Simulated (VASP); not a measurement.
# SiHg (P4/mmm) in VASP: further runs, part 2 of 2

VASP 6.6.1. Earlier steps stand in the parts before.

### Step 3. Relaxation of cell and atoms, PBE

This run uses another cell than the first one, of 12.92 Å³/atom.

The input, INCAR:

```
  PREC = Accurate
  ENCUT = 600
  EDIFF = 1E-7
  ISMEAR = 0
  SIGMA = 0.1
  LREAL = F
  LASPH = T
  NELM = 100
  ALGO = Normal
  ISIF = 3
  LWAVE = F
  LCHARG = F
  GGA = PE
  IBRION = 2
  NSW = 80
  EDIFFG = -0.05
```

The input, KPOINTS:

```
Automatic mesh
0
Gamma
  8 8 6
```

The input, POSCAR:

```
SiHg
1.0
    2.6633180480      0.0000000000      0.0000000000
    0.0000000000      2.6633180480      0.0000000000
    0.0000000000      0.0000000000      3.6416590173
Si Hg
1 1
Direct
    0.5000000000      0.5000000000      0.5000000000
    0.0000000000      0.0000000000      0.0000000000
```

Potentials or basis: VASP PAW PBE potentials, release 64 (Si, Hg).

Run with:

```sh
> cat potpaw_PBE.64/Si/POTCAR potpaw_PBE.64/Hg/POTCAR > POTCAR
> mpirun -np 1 vasp_std > vasp.out
```

OUTCAR:

```text
PREC = Accurate
   ENCUT = 600
   EDIFF = 1E-7
   ISMEAR = 0
   LREAL = F
   LASPH = T
   NELM = 100
   ISIF = 3
   GGA = PE
   IBRION = 2
   NSW = 80
   EDIFFG = -0.05

 ion  position               nearest neighbor table
   1  0.500  0.500  0.500-   2 2.62   2 2.62   2 2.62   2 2.62   2 2.62   2 2.62   2 2.62   2 2.62

   2  0.000  0.000  0.000-   1 2.62   1 2.62   1 2.62   1 2.62   1 2.62   1 2.62   1 2.62   1 2.62

  LATTYP: Found a simple tetragonal cell.
 ALAT       =     2.6633180480
 C/A-ratio  =     1.3673391430

  Lattice vectors:

 A1 = (   2.6633180480,   0.0000000000,   0.0000000000)
 A2 = (   0.0000000000,   2.6633180480,   0.0000000000)
 A3 = (   0.0000000000,   0.0000000000,   3.6416590173)

Analysis of symmetry for initial positions (statically):
=====================================================================
 Subroutine PRICEL returns:
 Original cell was already a primitive cell.

 Routine SETGRP: Setting up the symmetry group for a
 simple tetragonal supercell.

 Subroutine GETGRP returns: Found 16 space group operations
 (whereof 16 operations were pure point group operations)
 out of a pool of 16 trial point group operations.

The static configuration has the point symmetry D_4h.

Analysis of symmetry for dynamics (positions and initial velocities):
=====================================================================
 Subroutine PRICEL returns:
 Original cell was already a primitive cell.

 Routine SETGRP: Setting up the symmetry group for a
 simple tetragonal supercell.

 Subroutine GETGRP returns: Found 16 space group operations
 (whereof 16 operations were pure point group operations)
 out of a pool of 16 trial point group operations.

The dynamic configuration has the point symmetry D_4h.

 Subroutine INISYM returns: Found 16 space group operations
 (whereof 16 operations are pure point group operations),
 and found     1 'primitive' translations

----------------------------------------------------------------------------------------

                                     Primitive cell

  volume of cell :      25.8312
[... 99 lines left out ...]
   PSTRESS=    0.0 pullay stress
   NELECT =      16.0000    total number of electrons
   NUPDOWN=      -1.0000    fix difference up-down
   EMIN   =  10.00;   EMAX   =-10.00  energy-range for DOS
   EFERMI =   0.00;   METHOD = LEGACY
   ISMEAR =     0;   SIGMA  =   0.10  broadening in eV -4-tet -1-fermi 0-gaus
   EFERMI_NEDOS =   21; number of points for ismear=-14 and -15
   IALGO  =     38    algorithm
   IMIX   =      4    mixing-type and parameters
     AMIX     =   0.40;   BMIX     =  1.00
     AMIX_MAG =   1.60;   BMIX_MAG =  1.00
  volume/ion in A,a.u.               =      12.92        87.16
  Fermi-wavevector in a.u.,A,eV,Ry     =   1.395510  2.637132 26.496652  1.947449
  Thomas-Fermi vector in A             =   2.518955
   LORBIT       =      0    0 simple, 1 ext, 2 COOP (PROOUT), +10 PAW based schemes
   GGA     = PE    functional components
   LHFCALC =     F    Hartree Fock is set to
   AEXX    =    0.0000 exact exchange contribution
   IVDW    =     0    specifies the selected vdW correction
   LEPSILON=     F    determine dielectric tensor
   LRPA    =     F    only Hartree local field effects (RPA)
 conjugate gradient relaxation of ions
 non-spin polarized calculation
 Gauss-broadening in eV      SIGMA  =   0.10
  energy-cutoff  :      600.00
  volume of cell :       25.83
 maximum number of plane-waves:       876
 NGX is ok and might be reduce to    24
   NGX = 11   NGY = 11   NGZ = 15

--------------------------------------- Ionic step        1  -------------------------------------------

 number of electron      15.9999999 magnetization

 Free energy of the ion-electron system (eV)
  ---------------------------------------------------
  ext. energy  EPLUGINS =         0.00000000
  ---------------------------------------------------
  free energy    TOTEN  =        -1.41398565 eV

  energy without entropy =       -1.40878314  energy(sigma->0) =       -1.41138439

 E-fermi :  11.4269     XC(G=0): -13.0744

 val. band max:       11.4142998153   @ k =   0.5000   0.3750   0.3333
 cond. band min:      11.4741256802   @ k =   0.2500   0.1250   0.5000
 fundamental gap:      0.0598258649
 Fermi energy:        11.4269072039
[... 1190 lines left out ...]
      1      -2.1519      2.00000
      2      -1.5929      2.00000
      3      -0.9454      2.00000
      4      -0.9160      2.00000
      5       0.0299      2.00000
      6       0.5673      2.00000
      7       2.7497      2.00000
      8       7.6038      1.98448
      9       7.9454      0.01589
     10      12.1119      0.00000
     11      12.9631      0.00000
     12      13.7884      0.00000

 [... further k-points ...]

[... ionic steps 4 to 9 ...]

--------------------------------------- Ionic step       10  -------------------------------------------

 number of electron      15.9999997 magnetization

------------------------ aborting loop because EDIFF is reached ----------------------------------------
[... 67 lines left out ...]
--------------------------------------- Ionic step       12  -------------------------------------------

 number of electron      15.9999999 magnetization

 Free energy of the ion-electron system (eV)
  ---------------------------------------------------
  ext. energy  EPLUGINS =         0.00000000
  ---------------------------------------------------
  free energy    TOTEN  =        -4.34585912 eV

  energy without entropy =       -4.34213941  energy(sigma->0) =       -4.34399926

 E-fermi :   5.1221     XC(G=0): -10.7237

 val. band max:        5.1199878098   @ k =   0.5000   0.1250   0.1667
 cond. band min:       5.1357881095   @ k =   0.5000   0.3750   0.0000
 fundamental gap:      0.0158002997
 Fermi energy:         5.1221234673
[... 389 lines left out ...]
  FREE ENERGIE OF THE ION-ELECTRON SYSTEM (eV)
  ---------------------------------------------------
  free  energy   TOTEN  =        -4.3458591161 eV

  energy  without entropy=       -4.3421394134  energy(sigma->0) =       -4.34399926

 reached required accuracy - stopping structural energy minimisation
```

CONTCAR:

```text
SiHg
   1.00000000000000
     3.1686586825893297   -0.0000000000000000    0.0000000000000000
     0.0000000000000000    3.1686586825893297    0.0000000000000000
     0.0000000000000001    0.0000000000000000    4.1074141929678705
  Si              Hg
     1     1
Direct
     0.5000000000000000    0.5000000000000000    0.5000000000000000
     1.0000000000000000    1.0000000000000000    0.0000000000000000

  0.00000000E+00  0.00000000E+00  0.00000000E+00
  0.00000000E+00  0.00000000E+00  0.00000000E+00
```

Run time: 2.4 min. Hardware: 1 thread of Intel Xeon Platinum 8259CL at 2.50GHz (Skylake/Cascade Lake), shared host; peak memory 0.17 GiB.

What came out:

- Free energy: -4.3459 eV
- Relaxed volume: 20.62 Å³/atom
- Relaxed cell: a = 3.169 Å, b = 3.169 Å, c = 4.107 Å, α = 90.00°, β = 90.00°, γ = 90.00°
- Space group after relaxing (to 0.1 Å): P4/mmm (No. 123)
- Energy gained by relaxing: 1465.9 meV/atom
- Ionic steps: 12
- Pressure after relaxing: -0.3 GPa
- Band gap on the k mesh: zero (bands 8 and 9 overlap by 7.30 eV)

The path:
```tsv
step	energy change (eV)	largest force (eV/Å)	pressure (GPa)	volume (Å³)
1	0.0000	0.0000	97.13	25.83
2	-1.6931	0.0000	-8.51	67.55
3	-2.9175	0.0000	-0.55	41.84
4	-2.9196	0.0000	-0.61	41.47
5	-2.4206	0.0000	24.85	33.04
6	-2.9203	0.0000	-0.06	41.11
7	-2.9199	0.0000	0.52	40.75
8	-2.9251	0.0000	0.49	40.77
9	-2.9311	0.0000	0.42	40.80
10	-2.9317	0.0000	0.41	40.80
11	-2.9318	0.0000	0.40	40.80
12	-2.9319	0.0000	-0.32	41.24
```

Final structure:
```
Si Hg
1.0
     3.16866    0.00000    0.00000
     0.00000    3.16866    0.00000
     0.00000    0.00000    4.10741
Si Hg
1 1
Direct
  0.50000 0.50000 0.50000
  0.00000 0.00000 0.00000
```

Caveat: the volume moved by over 15 % at a fixed basis, so the end points are rough; spin-orbit coupling is left out, which moves the levels of the heavy elements.

The gap in the log of VASP goes by the Fermi energy; the results here count the filled bands.